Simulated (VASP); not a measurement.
# In16NO23 (a cell with a defect) in VASP: a series of runs, part 2 of 2

VASP 6.6.1. The steps go on from the part before.

### 3 Single point, PBE

INCAR

```
SYSTEM = In16NO23
PREC     = Accurate       ! precision mode
ENCUT    = 520            ! plane-wave cutoff, eV
EDIFF    = 1E-6           ! SCF threshold, eV
ISMEAR   = -1             ! smearing method
SIGMA    = 0.01           ! smearing width, eV
LREAL    = Auto         
LASPH    = .True.         ! aspherical terms in the spheres
NELM     = 120            ! most SCF steps
ALGO     = Normal         ! electronic algorithm
ISIF     = 2              ! what is computed and relaxed
LWAVE    = .False.        ! write WAVECAR
LCHARG   = .False.        ! write CHGCAR
GGA      = PE             ! functional
NBANDS   = 202            ! bands
NELECT   = 352.0        
GGA_COMPAT= .False.
```

KPOINTS

```
Automatic mesh
0
Gamma
  1 1 1
  0.25 0.25 0.25
```

POSCAR

```
In16NO23
1.0
   -5.1442825144      5.1442825144      5.1442825144
    5.1442825144     -5.1442825144      5.1442825144
    5.1442825144      5.1442825144     -5.1442825144
In N O
16 1 23
Direct
    0.2832779842      0.5321043039      0.7510059318
    0.7155963503      0.4645467700      0.2479923976
   -0.0014109727      0.4990348036     -0.0001280317
    0.0012050169     -0.0000809739      0.4999994187
    0.7513298696      0.2849011851      0.5340002811
    0.2590633326      0.7189786768      0.4698129500
    0.7780380306      0.0275048546      0.7463771583
    0.2162182215      0.9660823449      0.2494680140
    0.5341693012      0.7509038575      0.2889742104
    0.7491842622      0.7825277581      0.0348734728
    0.4996553392     -0.0022581702      0.0002356618
    0.5037790903      0.5075151545      0.5039555949
    0.2486670880      0.2136325017      0.9645057149
    0.4663557339      0.2489219933      0.7151441351
    0.9660259668      0.2492137848      0.2173907423
    0.0338987427      0.7489139933      0.7833757752
    0.5360889992      0.7707235457      0.5401561266
    0.7751974456      0.5424161480      0.5357225989
    0.5077216744      0.2307961974      0.9598739330
    0.7731687655      0.7270778117      0.2649260905
    0.2223014460      0.4485544625      0.4653215183
    0.2720564586      0.0063552124      0.0440089158
    0.4550604142      0.4549969584      0.2216350369
    0.9521464558      0.7266286651      0.9884742330
    0.7331304793      0.2277743116      0.2704450723
    0.9660535177      0.5083882448      0.2377373530
    0.2356887811      0.9633696460      0.5072482264
    0.0397140703      0.2675806015      0.0042502435
    0.0374969971      0.4924991612      0.7662046409
    0.7296640355      0.9935039166      0.9628877043
    0.2653916950      0.7349552812      0.2184321130
    0.9957935552      0.9554731934      0.7279178571
    0.7284576096      0.2656623421      0.7714920111
    0.2641802043      0.7706392171      0.7299742643
    0.2289422951      0.2710712559      0.7365902778
    0.4926892619      0.7630854127      0.0396953764
    0.0086732217      0.0417062716      0.2711925572
    0.7746746911      0.0453347177      0.4930615885
    0.5431946027      0.5344115002      0.7753888590
    0.4639121517      0.2308493177      0.4564280269
```

Potentials or basis: VASP PAW PBE potentials, release 64 (In_d, N, O).

On the command line:

```sh
> cat potpaw_PBE.64/In_d/POTCAR potpaw_PBE.64/N/POTCAR potpaw_PBE.64/O/POTCAR > POTCAR
> mpirun -np 1 vasp_std > vasp.out
```

OUTCAR:

```text
SYSTEM = In16NO23
   PREC = Accurate
   ENCUT = 520
   EDIFF = 1E-6
   ISMEAR = -1
   LREAL = Auto
   LASPH = .True.
   NELM = 120
   ISIF = 2
   GGA = PE
   NELECT = 352.0

 ion  position               nearest neighbor table
   1  0.283  0.532  0.751-  29 2.16  35 2.16  21 2.21  39 2.25  36 2.25  34 2.25  11 3.40  12 3.41
                            16 3.42  10 3.42  14 3.42   6 3.43   4 3.88   3 3.89   5 3.89  13 3.90
   2  0.716  0.465  0.248-  20 2.16  26 2.17  23 2.22  25 2.24  18 2.24  19 2.25  11 3.40  15 3.41
                             5 3.42  12 3.42  13 3.42   9 3.43   3 3.87  10 3.89  14 3.90   4 3.90
   3  0.999  0.499  1.000-  31 2.17  33 2.20  29 2.21  26 2.21  28 2.22  24 2.23   5 3.40  16 3.40
                             8 3.41  15 3.41   6 3.43   7 3.44   2 3.87  14 3.88  10 3.89   1 3.89
   4  0.001  1.000  0.500-  38 2.17  27 2.20  32 2.21  37 2.21  35 2.21  20 2.21  13 3.39  14 3.39
                            10 3.39   8 3.40   9 3.41   7 3.42  15 3.88   1 3.88  16 3.89   5 3.90
   5  0.751  0.285  0.534-  38 2.14  25 2.17  18 2.23  29 2.23  40 2.25  33 2.25   3 3.40  16 3.40
                             2 3.42  14 3.42  12 3.43   7 3.44  15 3.89   1 3.89  11 3.89   4 3.90
   6  0.259  0.719  0.470-  17 2.17  27 2.18  34 2.19  26 2.27  21 2.31  31 2.31  12 3.33   9 3.34
                             1 3.43   3 3.43   8 3.43  15 3.45   7 3.80  11 3.87  14 3.89   4 3.93
   7  0.778  0.028  0.746-  17 2.13  30 2.20  28 2.26  33 2.26  32 2.28  38 2.31   9 3.35   4 3.42
                             3 3.44   5 3.44  13 3.45  15 3.45  12 3.79   6 3.80  11 3.88  14 3.90
   8  0.216  0.966  0.249-  22 2.16  40 2.18  31 2.19  37 2.21  27 2.25  24 2.28   4 3.40   3 3.41
                            14 3.41  16 3.42  10 3.42   6 3.43  11 3.88  13 3.90  15 3.90   9 3.90
   9  0.534  0.751  0.289-  36 2.17  17 2.18  31 2.20  20 2.28  23 2.29  38 2.29   6 3.34  12 3.34
[... 37 lines left out ...]
  39  0.543  0.534  0.775-  10 2.16  14 2.22  12 2.24   1 2.25
  40  0.464  0.231  0.456-   8 2.18  12 2.24   5 2.25  14 2.25

  LATTYP: Found a body centered cubic cell.
 ALAT       =    10.2885650288

  Lattice vectors:

 A1 = (  -5.1442825144,   5.1442825144,   5.1442825144)
 A2 = (   5.1442825144,  -5.1442825144,   5.1442825144)
 A3 = (   5.1442825144,   5.1442825144,  -5.1442825144)

Analysis of symmetry for initial positions (statically):
=====================================================================
 Subroutine PRICEL returns:
 Original cell was already a primitive cell.

 Routine SETGRP: Setting up the symmetry group for a
 body centered cubic supercell.

 Subroutine GETGRP returns: Found  1 space group operations
 (whereof  1 operations were pure point group operations)
 out of a pool of 48 trial point group operations.

The static configuration has the point symmetry C_1 .

Analysis of symmetry for dynamics (positions and initial velocities):
=====================================================================
 Subroutine PRICEL returns:
 Original cell was already a primitive cell.

 Routine SETGRP: Setting up the symmetry group for a
 body centered cubic supercell.

 Subroutine GETGRP returns: Found  1 space group operations
 (whereof  1 operations were pure point group operations)
 out of a pool of 48 trial point group operations.

The dynamic configuration has the point symmetry C_1 .

 Subroutine INISYM returns: Found  1 space group operations
 (whereof  1 operations are pure point group operations),
 and found     1 'primitive' translations

----------------------------------------------------------------------------------------

                                     Primitive cell

  volume of cell :     544.5458

  direct lattice vectors                    reciprocal lattice vectors
    -5.144282514  5.144282514  5.144282514     0.000000000  0.097195284  0.097195284
     5.144282514 -5.144282514  5.144282514     0.097195284  0.000000000  0.097195284
[... 127 lines left out ...]
 SYSTEM =  In16NO23
   PREC   = accura    normal or accurate (medium, high low for compatibility)
   ISTART =      0    job   : 0-new  1-cont  2-samecut
   ICHARG =      2    charge: 1-file 2-atom 10-const
   ISPIN  =      1    spin polarized calculation?
   LNONCOLLINEAR =      F non collinear calculations
   LSORBIT =      F    spin-orbit coupling
   LASPH  =      T    aspherical Exc in radial PAW
   ENCUT  =  520.0 eV  38.22 Ry    6.18 a.u.  16.57 16.57 16.57*2*pi/ulx,y,z
   NELM   =    120;   NELMIN=  2; NELMDL= -5     # of ELM steps
   EDIFF  = 0.1E-05   stopping-criterion for ELM
   LREAL  =      T    real-space projection
   EDIFFG = 0.1E-04   stopping-criterion for IOM
   NSW    =      0    number of steps for IOM
   IBRION =     -1    ionic relax: 0-MD 1-quasi-New 2-CG
   NFREE  =      0    steps in history (QN), initial steepest desc. (CG)
   ISIF   =      2    stress and relaxation
   ISYM   =      2    0-nonsym 1-usesym 2-fastsym
   POTIM  = 0.5000    time-step for ionic-motion
   TEBEG  =    0.0;   TEEND  =   0.0 temperature during run
   PSTRESS=    0.0 pullay stress
   NELECT =     352.0000    total number of electrons
   NUPDOWN=      -1.0000    fix difference up-down
   EMIN   =  10.00;   EMAX   =-10.00  energy-range for DOS
   EFERMI =   0.00;   METHOD = LEGACY
   ISMEAR =    -1;   SIGMA  =   0.01  broadening in eV -4-tet -1-fermi 0-gaus
   EFERMI_NEDOS =   21; number of points for ismear=-14 and -15
   IALGO  =     38    algorithm
   IMIX   =      4    mixing-type and parameters
     AMIX     =   0.40;   BMIX     =  1.00
     AMIX_MAG =   1.60;   BMIX_MAG =  1.00
  volume/ion in A,a.u.               =      13.61        91.87
  Fermi-wavevector in a.u.,A,eV,Ry     =   1.415503  2.674914 27.261311  2.003650
  Thomas-Fermi vector in A             =   2.536935
   LORBIT       =      0    0 simple, 1 ext, 2 COOP (PROOUT), +10 PAW based schemes
   GGA     = PE    functional components
   LHFCALC =     F    Hartree Fock is set to
   AEXX    =    0.0000 exact exchange contribution
   IVDW    =     0    specifies the selected vdW correction
   LEPSILON=     F    determine dielectric tensor
   LRPA    =     F    only Hartree local field effects (RPA)
 non-spin polarized calculation
  energy-cutoff  :      520.00
  volume of cell :      544.55
 maximum number of plane-waves:     14672
 NGX is ok and might be reduce to    70
   NGX = 33   NGY = 33   NGZ = 33

 number of electron     351.9999974 magnetization

 Free energy of the ion-electron system (eV)
  ---------------------------------------------------
  ext. energy  EPLUGINS =         0.00000000
  ---------------------------------------------------
  free energy    TOTEN  =      -216.35788614 eV

  energy without entropy =     -216.35788614  energy(sigma->0) =     -216.35788614

 E-fermi :   5.8482     XC(G=0): -10.8039

 val. band max:        5.5420799713   @ k =   0.2500   0.2500   0.2500
 cond. band min:       8.6141824484   @ k =   0.2500   0.2500   0.2500
 fundamental gap:      3.0721024771
 Fermi energy:         5.8482411180

 k-point     1 :       0.2500    0.2500    0.2500
  band No.  band energies     occupation
      1     -12.2612      2.00000
      2     -12.2456      2.00000
      3     -12.2344      2.00000
      4     -12.0917      2.00000
      5     -11.8842      2.00000
      6     -11.8618      2.00000
[... 180 lines left out ...]
    187      10.8347      0.00000
    188      10.8662      0.00000
 [bands above 188 left out]

------------------------ aborting loop because EDIFF is reached ----------------------------------------

  FORCE on cell =-STRESS in cart. coord.  units (eV):
  Direction    XX          YY          ZZ          XY          YZ          ZX
  --------------------------------------------------------------------------------------
  -------------------------------------------------------------------------------------
  Total       15.5561319     15.2750409     15.1282600      0.0208733     -0.0075384     -0.4717255
  in kB       45.7696693     44.9426358     44.5107732      0.0614141     -0.0221796     -1.3879234
  external PRESSURE =      45.0743594 kB  Pullay stress =       0.0000000 kB

 VOLUME and BASIS-vectors are now :
 -----------------------------------------------------------------------------
  energy-cutoff  :      520.00
  volume of cell :      544.55
      direct lattice vectors                 reciprocal lattice vectors
    -5.144282514  5.144282514  5.144282514     0.000000000  0.097195284  0.097195284
     5.144282514 -5.144282514  5.144282514     0.097195284  0.000000000  0.097195284
     5.144282514  5.144282514 -5.144282514     0.097195284  0.097195284  0.000000000

 POSITION                                       TOTAL-FORCE (eV/Angst)
 -----------------------------------------------------------------------------------
      5.14342      2.58335      0.33117         0.008076      0.010434      0.009569
     -0.01573      2.56721      4.79525        -0.005645     -0.005743      0.001886
      2.57378      7.71347      2.56058        -0.006068     -0.000845     -0.007075
      7.70981     -2.56553      2.57793        -0.001237      0.003755     -0.002998
      0.34761      5.14649      2.58362         0.003459     -0.005437      0.007657
      4.78279      0.05092      2.61447        -0.005944     -0.007715     -0.005754
[... 32 lines left out ...]
      3.94364      4.03400      1.55469        -0.010911      0.004003      0.003163
      1.14905      3.54694      1.22605         0.004019     -0.013645      0.007644
 -----------------------------------------------------------------------------------
    total drift:                               -0.003115     -0.031466     -0.000058

  FREE ENERGIE OF THE ION-ELECTRON SYSTEM (eV)
  ---------------------------------------------------
  free  energy   TOTEN  =      -216.3578861384 eV

  energy  without entropy=     -216.3578861384  energy(sigma->0) =     -216.35788614
```

Run time: 8.6 min. Hardware: 1 thread of Intel Xeon Platinum 8488C (Sapphire Rapids), shared host; peak memory 0.69 GiB.

What came out:

```yaml
Free_energy: -216.3579 eV
Largest_force: 0.041 eV/Å
```

Forces on the atoms (eV/Å):
```
In   0.008  0.010  0.010
In  -0.006 -0.006  0.002
In  -0.006 -0.001 -0.007
In  -0.001  0.004 -0.003
In   0.003 -0.005  0.008
In  -0.006 -0.008 -0.006
In  -0.032 -0.012 -0.022
In   0.001 -0.006  0.002
In   0.007  0.012 -0.008
In   0.001 -0.008  0.003
In   0.007  0.000 -0.002
In  -0.002  0.001  0.003
In  -0.002  0.012 -0.003
In  -0.009 -0.003 -0.004
In   0.012 -0.002 -0.014
In  -0.002  0.000  0.008
N    0.017  0.011  0.015
O    0.002 -0.004  0.003
O   -0.003  0.000  0.004
O   -0.004  0.002  0.006
O   -0.003  0.004 -0.008
O    0.001  0.006 -0.001
O    0.012 -0.003 -0.005
O    0.000 -0.001 -0.003
O   -0.002  0.010 -0.004
O    0.013  0.006  0.011
O   -0.003  0.002 -0.010
O    0.001  0.001  0.001
O   -0.001  0.006  0.001
O   -0.005  0.001  0.005
O   -0.006  0.001  0.006
O    0.001 -0.008  0.002
O    0.005  0.012 -0.003
O   -0.001 -0.014  0.003
O    0.005 -0.009  0.001
O    0.006  0.005 -0.016
O    0.003  0.003  0.008
O   -0.007 -0.010  0.006
O   -0.011  0.004  0.003
O    0.004 -0.014  0.008
```

Caveat: the k points lie up to 0.86 Å⁻¹ apart, too coarse for converged energies, forces and pressures; the cell carries a net charge on a neutralising background, which shifts energy and pressure; the cell is charged against a uniform background, so pressure and absolute levels hang on convention; spin-orbit coupling is left out, which moves the levels of the heavy elements.
